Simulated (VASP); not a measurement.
# LaIn (Pm-3m) in VASP: a series of runs, part 2 of 2

VASP 6.6.1.

**3. Single point, PBEsol**

This run uses another cell than the first one, of 30.91 Å³/atom, 1.020 times its volume.

Contents of INCAR:

```
  PREC = Accurate
  ENCUT = 520
  EDIFF = 1E-6
  ISMEAR = -1
  SIGMA = 0.1
  LREAL = False
  LASPH = True
  NELM = 80
  ALGO = Normal
  ISIF = 2
  LWAVE = False
  LCHARG = False
  GGA = PS
  NBANDS = 19
```

Contents of KPOINTS:

```
regular mesh
0
Gamma
  7 7 7
```

Contents of POSCAR:

```
LaIn
1.0
    3.9540770000      0.0000000000      0.0000000000
    0.0000000000      3.9540770000      0.0000000000
    0.0000000000      0.0000000000      3.9540770000
La In
1 1
Direct
    0.5000000000      0.5000000000      0.5000000000
    0.0000000000      0.0000000000      0.0000000000
```

Potentials or basis: VASP PAW PBE potentials, release 64 (La, In_d).

Command:

```sh
$ cat potpaw_PBE.64/La/POTCAR potpaw_PBE.64/In_d/POTCAR > POTCAR
$ mpirun -np 1 vasp_std > vasp.out
```

OUTCAR:

```text
PREC = Accurate
   ENCUT = 520
   EDIFF = 1E-6
   ISMEAR = -1
   LREAL = False
   LASPH = True
   NELM = 80
   ISIF = 2
   GGA = PS

 ion  position               nearest neighbor table
   1  0.500  0.500  0.500-   2 3.42   2 3.42   2 3.42   2 3.42   2 3.42   2 3.42   2 3.42   2 3.42

   2  0.000  0.000  0.000-   1 3.42   1 3.42   1 3.42   1 3.42   1 3.42   1 3.42   1 3.42   1 3.42

  LATTYP: Found a simple cubic cell.
 ALAT       =     3.9540770000

  Lattice vectors:

 A1 = (   3.9540770000,   0.0000000000,   0.0000000000)
 A2 = (   0.0000000000,   3.9540770000,   0.0000000000)
 A3 = (   0.0000000000,   0.0000000000,   3.9540770000)

Analysis of symmetry for initial positions (statically):
=====================================================================
 Subroutine PRICEL returns:
 Original cell was already a primitive cell.

 Routine SETGRP: Setting up the symmetry group for a
 simple cubic supercell.

 Subroutine GETGRP returns: Found 48 space group operations
[... 9 lines left out ...]

 Routine SETGRP: Setting up the symmetry group for a
 simple cubic supercell.

 Subroutine GETGRP returns: Found 48 space group operations
[... 11 lines left out ...]
                                     Primitive cell

  volume of cell :      61.8209

  direct lattice vectors                    reciprocal lattice vectors
     3.954077000  0.000000000  0.000000000     0.252903522  0.000000000  0.000000000
     0.000000000  3.954077000  0.000000000     0.000000000  0.252903522  0.000000000
     0.000000000  0.000000000  3.954077000     0.000000000  0.000000000  0.252903522

  length of vectors
     3.954077000  3.954077000  3.954077000     0.252903522  0.252903522  0.252903522

  position of ions in fractional coordinates (direct lattice)
     0.500000000  0.500000000  0.500000000
     0.000000000  0.000000000  0.000000000

[... 83 lines left out ...]
   NUPDOWN=      -1.0000    fix difference up-down
   EMIN   =  10.00;   EMAX   =-10.00  energy-range for DOS
   EFERMI =   0.00;   METHOD = LEGACY
   ISMEAR =    -1;   SIGMA  =   0.10  broadening in eV -4-tet -1-fermi 0-gaus
   EFERMI_NEDOS =   21; number of points for ismear=-14 and -15
   IALGO  =     38    algorithm
   IMIX   =      4    mixing-type and parameters
     AMIX     =   0.40;   BMIX     =  1.00
     AMIX_MAG =   1.60;   BMIX_MAG =  1.00
  volume/ion in A,a.u.               =      30.91       208.59
  Fermi-wavevector in a.u.,A,eV,Ry     =   1.194263  2.256831 19.405514  1.426265
  Thomas-Fermi vector in A             =   2.330258
   LORBIT       =      0    0 simple, 1 ext, 2 COOP (PROOUT), +10 PAW based schemes
   GGA     = PS    functional components
   LHFCALC =     F    Hartree Fock is set to
   AEXX    =    0.0000 exact exchange contribution
   IVDW    =     0    specifies the selected vdW correction
   LEPSILON=     F    determine dielectric tensor
   LRPA    =     F    only Hartree local field effects (RPA)
 non-spin polarized calculation
  energy-cutoff  :      520.00
  volume of cell :       61.82
 maximum number of plane-waves:      1743
 NGX is ok and might be reduce to    30
   NGX = 15   NGY = 15   NGZ = 15

 number of electron      24.0000016 magnetization

 Free energy of the ion-electron system (eV)
  ---------------------------------------------------
  ext. energy  EPLUGINS =         0.00000000
  ---------------------------------------------------
  free energy    TOTEN  =        -9.38372161 eV

  energy without entropy =       -9.33881396  energy(sigma->0) =       -9.36126779

 E-fermi :   7.7554     XC(G=0): -10.0834

 val. band max:        7.7405320485   @ k =   0.4286   0.0000   0.0000
 cond. band min:       7.8209668748   @ k =   0.4286   0.1429   0.0000
 fundamental gap:      0.0804348262
 Fermi energy:         7.7554405067

 k-point     1 :       0.0000    0.0000    0.0000
  band No.  band energies     occupation
      1     -25.1654      2.00000
      2      -8.6521      2.00000
      3      -8.6521      2.00000
      4      -8.6521      2.00000
      5      -6.3650      2.00000
      6      -6.3650      2.00000
[... 417 lines left out ...]
      6      -6.2697      2.00000
[... 11 lines left out ...]
     18       9.7870      0.00000
     19       9.7870      0.00000

------------------------ aborting loop because EDIFF is reached ----------------------------------------

  FORCE on cell =-STRESS in cart. coord.  units (eV):
  Direction    XX          YY          ZZ          XY          YZ          ZX
  --------------------------------------------------------------------------------------
  -------------------------------------------------------------------------------------
  Total       -0.8673652     -0.8673652     -0.8673652      0.0000000     -0.0000000      0.0000000
  in kB      -22.4790108    -22.4790108    -22.4790108      0.0000000     -0.0000000      0.0000000
  external PRESSURE =     -22.4790108 kB  Pullay stress =       0.0000000 kB

 VOLUME and BASIS-vectors are now :
 -----------------------------------------------------------------------------
  energy-cutoff  :      520.00
  volume of cell :       61.82
      direct lattice vectors                 reciprocal lattice vectors
     3.954077000  0.000000000  0.000000000     0.252903522  0.000000000  0.000000000
     0.000000000  3.954077000  0.000000000     0.000000000  0.252903522  0.000000000
     0.000000000  0.000000000  3.954077000     0.000000000  0.000000000  0.252903522

 POSITION                                       TOTAL-FORCE (eV/Angst)
 -----------------------------------------------------------------------------------
      1.97704      1.97704      1.97704         0.000000      0.000000      0.000000
      0.00000      0.00000      0.00000         0.000000      0.000000      0.000000
 -----------------------------------------------------------------------------------
    total drift:                               -0.000000     -0.000000     -0.000000

  FREE ENERGIE OF THE ION-ELECTRON SYSTEM (eV)
  ---------------------------------------------------
  free  energy   TOTEN  =        -9.3837216110 eV

  energy  without entropy=       -9.3388139622  energy(sigma->0) =       -9.36126779
```

Wall time 54 s (1 thread of AMD EPYC 7R13, shared host); peak memory 0.16 GiB.

What came out:

* Free energy: -9.3837 eV
* Pressure: -2.2 GPa
* Band gap on the k mesh: none (metal or under the smearing width)

Levels at points of the mesh, in eV from the Fermi level:
```
           k point  band 8  band 9  band 10  band 11  band 12  band 13  band 14  band 15  band 16  band 17
(0.00, 0.00, 0.00)  -14.08  -14.08    -6.98    -0.47    -0.47     1.45     1.45     1.45     1.79     1.79
```

Caveat: the PAW data sets were made with another functional, which shifts forces and pressure a little. The run has no spin-orbit coupling, so splittings on La are missing.
